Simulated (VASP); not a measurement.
# Hf3Au (Pm-3m) in VASP: notebook

Runs on Hf3Au. Level: PBEsol. Tasks: single point, relaxation of cell and atoms.

All numbers are computed with VASP 6.6.1; they aren't measurements. Logs are shortened: lines on timing, memory, paths and dates and some standing lists are left out, and cuts for length are marked.

## 1. The cell of the first run

It takes space group Pm-3m (No. 221, cubic). The conventional cell has a = 4.294 Å, b = 4.294 Å, c = 4.294 Å, α = 90.00°, β = 90.00°, γ = 90.00°. Hf (site symmetry 4/mmm) has 8 Hf at 3.04 Å and 4 Au at 3.04 Å within 4.0 Å. Au (site symmetry m-3m) has 12 Hf at 3.04 Å within 4.0 Å.

## 2. Single point, PBEsol

File INCAR:

```
PREC = Accurate ; ENCUT = 520
EDIFF = 1E-6 ; ISMEAR = -1
SIGMA = 0.05 ; LREAL = False
LASPH = True ; NELM = 60
ALGO = Normal ; ISIF = 2
LWAVE = False ; LCHARG = True
GGA = PS ; LELF = True
LVHAR = True ; NBANDS = 28
```

File KPOINTS:

```
regular mesh
0
Gamma
  4 4 4
```

File POSCAR:

```
Hf3Au
1.0
    4.2939730510      0.0000000000      0.0000000000
    0.0000000000      4.2939730510      0.0000000000
    0.0000000000      0.0000000000      4.2939730510
Hf Au
3 1
Direct
    0.5000000000      0.0000000000      0.0000000000
    0.0000000000      0.5000000000      0.0000000000
    0.0000000000      0.0000000000      0.5000000000
    0.5000000000      0.5000000000      0.5000000000
```

Potentials or basis: VASP PAW PBE potentials, release 64 (Hf_pv, Au).

Launch:

```bash
$ cat potpaw_PBE.64/Hf_pv/POTCAR potpaw_PBE.64/Au/POTCAR > POTCAR
$ mpirun -np 1 vasp_std > vasp.out
```

OUTCAR:

```text
PREC = Accurate
   ENCUT = 520
   EDIFF = 1E-6
   ISMEAR = -1
   LREAL = False
   LASPH = True
   NELM = 60
   ISIF = 2
   GGA = PS

 ion  position               nearest neighbor table
   1  0.500  0.000  0.000-   2 3.04   3 3.04   4 3.04   3 3.04   4 3.04   2 3.04   4 3.04   4 3.04
                             2 3.04   3 3.04   3 3.04   2 3.04
   2  0.000  0.500  0.000-   1 3.04   3 3.04   4 3.04   3 3.04   4 3.04   1 3.04   3 3.04   3 3.04
                             1 3.04   4 3.04   4 3.04   1 3.04
   3  0.000  0.000  0.500-   1 3.04   2 3.04   4 3.04   1 3.04   2 3.04   2 3.04   4 3.04   2 3.04
                             1 3.04   4 3.04   1 3.04   4 3.04
   4  0.500  0.500  0.500-   1 3.04   2 3.04   3 3.04   1 3.04   2 3.04   1 3.04   3 3.04   1 3.04
                             2 3.04   3 3.04   2 3.04   3 3.04

  LATTYP: Found a simple cubic cell.
 ALAT       =     4.2939730510

  Lattice vectors:

 A1 = (   4.2939730510,   0.0000000000,   0.0000000000)
 A2 = (   0.0000000000,   4.2939730510,   0.0000000000)
 A3 = (   0.0000000000,   0.0000000000,   4.2939730510)

Analysis of symmetry for initial positions (statically):
=====================================================================
 Subroutine PRICEL returns:
 Original cell was already a primitive cell.

 Routine SETGRP: Setting up the symmetry group for a
 simple cubic supercell.

 Subroutine GETGRP returns: Found 48 space group operations
 (whereof 48 operations were pure point group operations)
 out of a pool of 48 trial point group operations.

The static configuration has the point symmetry O_h .

Analysis of symmetry for dynamics (positions and initial velocities):
=====================================================================
 Subroutine PRICEL returns:
 Original cell was already a primitive cell.

 Routine SETGRP: Setting up the symmetry group for a
 simple cubic supercell.

 Subroutine GETGRP returns: Found 48 space group operations
 (whereof 48 operations were pure point group operations)
 out of a pool of 48 trial point group operations.

The dynamic configuration has the point symmetry O_h .

 Subroutine INISYM returns: Found 48 space group operations
 (whereof 48 operations are pure point group operations),
 and found     1 'primitive' translations

----------------------------------------------------------------------------------------

                                     Primitive cell

  volume of cell :      79.1732

  direct lattice vectors                    reciprocal lattice vectors
     4.293973051  0.000000000  0.000000000     0.232884554  0.000000000  0.000000000
     0.000000000  4.293973051  0.000000000     0.000000000  0.232884554  0.000000000
     0.000000000  0.000000000  4.293973051     0.000000000  0.000000000  0.232884554

  length of vectors
     4.293973051  4.293973051  4.293973051     0.232884554  0.232884554  0.232884554

  position of ions in fractional coordinates (direct lattice)
     0.500000000  0.000000000  0.000000000
     0.000000000  0.500000000  0.000000000
     0.000000000  0.000000000  0.500000000
     0.500000000  0.500000000  0.500000000

  ion indices of the primitive-cell ions
   primitive index   ion index
                 1           1
                 2           2
                 3           3
                 4           4

----------------------------------------------------------------------------------------

 KPOINTS: regular mesh

Automatic generation of k-mesh.
 Grid dimensions read from file:
 generate k-points for:    4    4    4

 Generating k-lattice:

  Cartesian coordinates                     Fractional coordinates (reciprocal lattice)
     0.058221139  0.000000000  0.000000000     0.250000000  0.000000000  0.000000000
     0.000000000  0.058221139  0.000000000     0.000000000  0.250000000  0.000000000
     0.000000000  0.000000000  0.058221139     0.000000000  0.000000000  0.250000000

  Length of vectors
     0.058221139  0.058221139  0.058221139

  Shift w.r.t. Gamma in fractional coordinates (k-lattice)
     0.000000000  0.000000000  0.000000000

 Subroutine IBZKPT returns following result:
 ===========================================

 Found     10 irreducible k-points:

 Following reciprocal coordinates:
            Coordinates               Weight
  0.000000  0.000000  0.000000      1.000000
  0.250000  0.000000  0.000000      6.000000
  0.500000  0.000000  0.000000      3.000000
  0.250000  0.250000  0.000000     12.000000
  0.500000  0.250000  0.000000     12.000000
  0.500000  0.500000  0.000000      3.000000
  0.250000  0.250000  0.250000      8.000000
  0.500000  0.250000  0.250000     12.000000
  0.500000  0.500000  0.250000      6.000000
  0.500000  0.500000  0.500000      1.000000
   k-points           NKPTS =     10   k-points in BZ     NKDIM =     10   number of bands    NBANDS=     28
   number of dos      NEDOS =    301   number of ions     NIONS =      4
   total plane-waves  NPLWV =  32768
   dimension x,y,z NGX =    32 NGY =   32 NGZ =   32
   dimension x,y,z NGXF=    64 NGYF=   64 NGZF=   64
   ions per type =               3   1
   NGX,Y,Z   is equivalent  to a cutoff of  12.39, 12.39, 12.39 a.u.
   NGXF,Y,Z  is equivalent  to a cutoff of  24.78, 24.78, 24.78 a.u.
 SYSTEM =  unknown system
   PREC   = accura    normal or accurate (medium, high low for compatibility)
   ISTART =      0    job   : 0-new  1-cont  2-samecut
   ICHARG =      2    charge: 1-file 2-atom 10-const
   ISPIN  =      1    spin polarized calculation?
   LNONCOLLINEAR =      F non collinear calculations
   LSORBIT =      F    spin-orbit coupling
   LASPH  =      T    aspherical Exc in radial PAW
   ENCUT  =  520.0 eV  38.22 Ry    6.18 a.u.   7.98  7.98  7.98*2*pi/ulx,y,z
   NELM   =     60;   NELMIN=  2; NELMDL= -5     # of ELM steps
   EDIFF  = 0.1E-05   stopping-criterion for ELM
   LREAL  =      F    real-space projection
   EDIFFG = 0.1E-04   stopping-criterion for IOM
   NSW    =      0    number of steps for IOM
   IBRION =     -1    ionic relax: 0-MD 1-quasi-New 2-CG
   NFREE  =      0    steps in history (QN), initial steepest desc. (CG)
   ISIF   =      2    stress and relaxation
   ISYM   =      2    0-nonsym 1-usesym 2-fastsym
   POTIM  = 0.5000    time-step for ionic-motion
   TEBEG  =    0.0;   TEEND  =   0.0 temperature during run
   PSTRESS=    0.0 pullay stress
   NELECT =      41.0000    total number of electrons
   NUPDOWN=      -1.0000    fix difference up-down
   EMIN   =  10.00;   EMAX   =-10.00  energy-range for DOS
   EFERMI =   0.00;   METHOD = LEGACY
   ISMEAR =    -1;   SIGMA  =   0.05  broadening in eV -4-tet -1-fermi 0-gaus
   EFERMI_NEDOS =   21; number of points for ismear=-14 and -15
   IALGO  =     38    algorithm
   IMIX   =      4    mixing-type and parameters
     AMIX     =   0.40;   BMIX     =  1.00
     AMIX_MAG =   1.60;   BMIX_MAG =  1.00
  volume/ion in A,a.u.               =      19.79       133.57
  Fermi-wavevector in a.u.,A,eV,Ry     =   1.314650  2.484328 23.515011  1.728305
  Thomas-Fermi vector in A             =   2.444888
   LORBIT       =      0    0 simple, 1 ext, 2 COOP (PROOUT), +10 PAW based schemes
   GGA     = PS    functional components
   LHFCALC =     F    Hartree Fock is set to
   AEXX    =    0.0000 exact exchange contribution
   IVDW    =     0    specifies the selected vdW correction
   LEPSILON=     F    determine dielectric tensor
   LRPA    =     F    only Hartree local field effects (RPA)
 non-spin polarized calculation
  energy-cutoff  :      520.00
  volume of cell :       79.17
 maximum number of plane-waves:      2176
 NGX is ok and might be reduce to    32
   NGX = 15   NGY = 15   NGZ = 15

 number of electron      41.0000003 magnetization

 Free energy of the ion-electron system (eV)
  ---------------------------------------------------
  ext. energy  EPLUGINS =         0.00000000
  ---------------------------------------------------
  free energy    TOTEN  =       -36.32743299 eV

  energy without entropy =      -36.27796784  energy(sigma->0) =      -36.30270041

 E-fermi :   6.1125     XC(G=0): -12.0019

 val. band max:        6.1054930577   @ k =   0.0000   0.0000   0.0000
 cond. band min:       6.1254063630   @ k =   0.5000   0.2500   0.0000
 fundamental gap:      0.0199133053
 Fermi energy:         6.1124783720

 k-point     1 :       0.0000    0.0000    0.0000
  band No.  band energies     occupation
      1     -24.5954      2.00000
      2     -24.5954      2.00000
      3     -24.5954      2.00000
      4     -24.1386      2.00000
      5     -24.1386      2.00000
      6     -24.1386      2.00000
[... 20 lines left out ...]
     27      10.2894      0.00000
     28      11.7875      0.00000

 k-point     2 :       0.2500    0.0000    0.0000
  band No.  band energies     occupation
      1     -24.5333      2.00000
      2     -24.5333      2.00000
      3     -24.4992      2.00000
      4     -24.1640      2.00000
      5     -24.1640      2.00000
      6     -24.1484      2.00000
[... 20 lines left out ...]
     27      10.4326      0.00000
     28      10.4326      0.00000

 k-point     3 :       0.5000    0.0000    0.0000
  band No.  band energies     occupation
      1     -24.4464      2.00000
      2     -24.4464      2.00000
      3     -24.3113      2.00000
      4     -24.2140      2.00000
      5     -24.2140      2.00000
      6     -24.1582      2.00000
[... 20 lines left out ...]
     27       9.3373      0.00000
     28       9.3373      0.00000

 k-point     4 :       0.2500    0.2500    0.0000
  band No.  band energies     occupation
      1     -24.5711      2.00000
      2     -24.4673      2.00000
      3     -24.3650      2.00000
      4     -24.2927      2.00000
      5     -24.1772      2.00000
      6     -24.0533      2.00000
[... 144 lines left out ...]
     27       9.9212      0.00000
     28      10.3056      0.00000

 k-point     9 :       0.5000    0.5000    0.2500
  band No.  band energies     occupation
      1     -24.6859      2.00000
      2     -24.5735      2.00000
      3     -24.4683      2.00000
      4     -24.4683      2.00000
      5     -23.9742      2.00000
      6     -23.9742      2.00000
[... 20 lines left out ...]
     27       9.8159      0.00000
     28       9.8720      0.00000

 k-point    10 :       0.5000    0.5000    0.5000
  band No.  band energies     occupation
      1     -24.8121      2.00000
      2     -24.5691      2.00000
      3     -24.5691      2.00000
      4     -24.5691      2.00000
      5     -23.8704      2.00000
      6     -23.8704      2.00000
[... 20 lines left out ...]
     27       9.7752      0.00000
     28       9.7752      0.00000

------------------------ aborting loop because EDIFF is reached ----------------------------------------

  FORCE on cell =-STRESS in cart. coord.  units (eV):
  Direction    XX          YY          ZZ          XY          YZ          ZX
  --------------------------------------------------------------------------------------
  -------------------------------------------------------------------------------------
  Total       -0.2913885     -0.2913885     -0.2913885     -0.0000000     -0.0000000      0.0000000
  in kB       -5.8966460     -5.8966460     -5.8966460     -0.0000000     -0.0000000      0.0000000
  external PRESSURE =      -5.8966460 kB  Pullay stress =       0.0000000 kB

 VOLUME and BASIS-vectors are now :
 -----------------------------------------------------------------------------
  energy-cutoff  :      520.00
  volume of cell :       79.17
      direct lattice vectors                 reciprocal lattice vectors
     4.293973051  0.000000000  0.000000000     0.232884554  0.000000000  0.000000000
     0.000000000  4.293973051  0.000000000     0.000000000  0.232884554  0.000000000
     0.000000000  0.000000000  4.293973051     0.000000000  0.000000000  0.232884554

 POSITION                                       TOTAL-FORCE (eV/Angst)
 -----------------------------------------------------------------------------------
      2.14699      0.00000      0.00000         0.000000      0.000000      0.000000
      0.00000      2.14699      0.00000         0.000000      0.000000      0.000000
      0.00000      0.00000      2.14699         0.000000      0.000000      0.000000
      2.14699      2.14699      2.14699         0.000000      0.000000      0.000000
 -----------------------------------------------------------------------------------
    total drift:                                0.000000      0.000000     -0.000000

  FREE ENERGIE OF THE ION-ELECTRON SYSTEM (eV)
  ---------------------------------------------------
  free  energy   TOTEN  =       -36.3274329922 eV

  energy  without entropy=      -36.2779678367  energy(sigma->0) =      -36.30270041
```

Wall time 22 s (1 thread of Intel Xeon 8259CL, shared host); peak memory 0.18 GiB.

What came out:

```
Free energy            : -36.3274 eV
Pressure               : -0.6 GPa
Band gap on the k mesh : zero (an odd number of electrons rules out a gap without spin polarisation)
```

Caveat: the k points lie up to 0.37 Å⁻¹ apart, too coarse for converged energies and pressures of a metal; the PAW data sets were made with another functional, which shifts forces and pressure a little; spin-orbit coupling is left out, which moves the levels of the heavy elements.

## 3. Relaxation of cell and atoms, PBEsol

This run uses another cell than the first one, of 20.59 Å³/atom.

File INCAR:

```
  ALGO = Normal
  EDIFF = 1E-6
  EDIFFG = -0.03
  ENCUT = 600
  GGA = PS
  IBRION = 2
  ISIF = 3
  ISMEAR = -1
  LASPH = T
  LCHARG = F
  LREAL = F
  LWAVE = F
  NELM = 60
  NSW = 80
  PREC = Accurate
  SIGMA = 0.05
```

File KPOINTS:

```
k-points
0
Gamma
  4 4 4
```

File POSCAR:

```
Hf3Au
1.0
    4.3506540000      0.0000000000      0.0000000000
    0.0000000000      4.3506540000      0.0000000000
    0.0000000000      0.0000000000      4.3506540000
Hf Au
3 1
Direct
    0.5000000000      0.0000000000      0.0000000000
    0.0000000000      0.5000000000      0.0000000000
    0.0000000000      0.0000000000      0.5000000000
    0.5000000000      0.5000000000      0.5000000000
```

Potentials or basis: VASP PAW PBE potentials, release 64 (Hf_pv, Au).

Launch:

```bash
$ cat potpaw_PBE.64/Hf_pv/POTCAR potpaw_PBE.64/Au/POTCAR > POTCAR
$ mpirun -np 1 vasp_std > vasp.out
```

Run time: 1.9 min. Hardware: 1 thread of Intel Xeon 8259CL, shared host; peak memory 0.23 GiB.

Results (log left out):

- Free energy: -36.3286 eV
- Relaxed volume: 19.72 Å³/atom
- Relaxed cell: a = 4.289 Å, b = 4.289 Å, c = 4.289 Å, α = 90.00°, β = 90.00°, γ = 90.00°
- Space group after relaxing (to 0.1 Å): Pm-3m (No. 221)
- Energy gained by relaxing: 15.6 meV/atom
- Ionic steps: 3
- Pressure after relaxing: -0.1 GPa
- Band gap on the k mesh: zero (an odd number of electrons rules out a gap without spin polarisation)

Step by step:
| step | energy change (eV) | largest force (eV/Å) | pressure (GPa) | volume (Å³) |
| --- | --- | --- | --- | --- |
| 1 | 0.0000 | 0.0000 | -5.49 | 82.35 |
| 2 | 0.0675 | 0.0000 | 9.51 | 74.23 |
| 3 | -0.0624 | 0.0000 | -0.07 | 78.90 |

Final structure:
```
Hf Au
1.0
     4.28896    0.00000    0.00000
     0.00000    4.28896    0.00000
     0.00000    0.00000    4.28896
Hf Au
3 1
Cartesian
  2.1445 0.0000 0.0000
  0.0000 2.1445 0.0000
  0.0000 0.0000 2.1445
  2.1445 2.1445 2.1445
```

Levels at points of the mesh, in eV from the Fermi level:
```csv
k point,band 18,band 19,band 20,band 21,band 22,band 23
"(0.00, 0.00, 0.00)",-0.71,-0.71,0.00,0.00,2.25,2.25
"(0.50, 0.00, 0.00)",-1.02,-0.95,-0.95,1.32,1.32,1.40
"(0.50, 0.50, 0.00)",-1.51,-1.23,-0.38,-0.32,-0.32,1.68
"(0.50, 0.50, 0.50)",-1.69,0.06,0.06,0.06,1.12,1.12
```

Caveat: the k points lie up to 0.37 Å⁻¹ apart in the final cell, too coarse for converged energies and pressures of a metal; the PAW data sets were made with another functional, which shifts forces and pressure a little; spin-orbit coupling is left out, which moves the levels of the heavy elements.
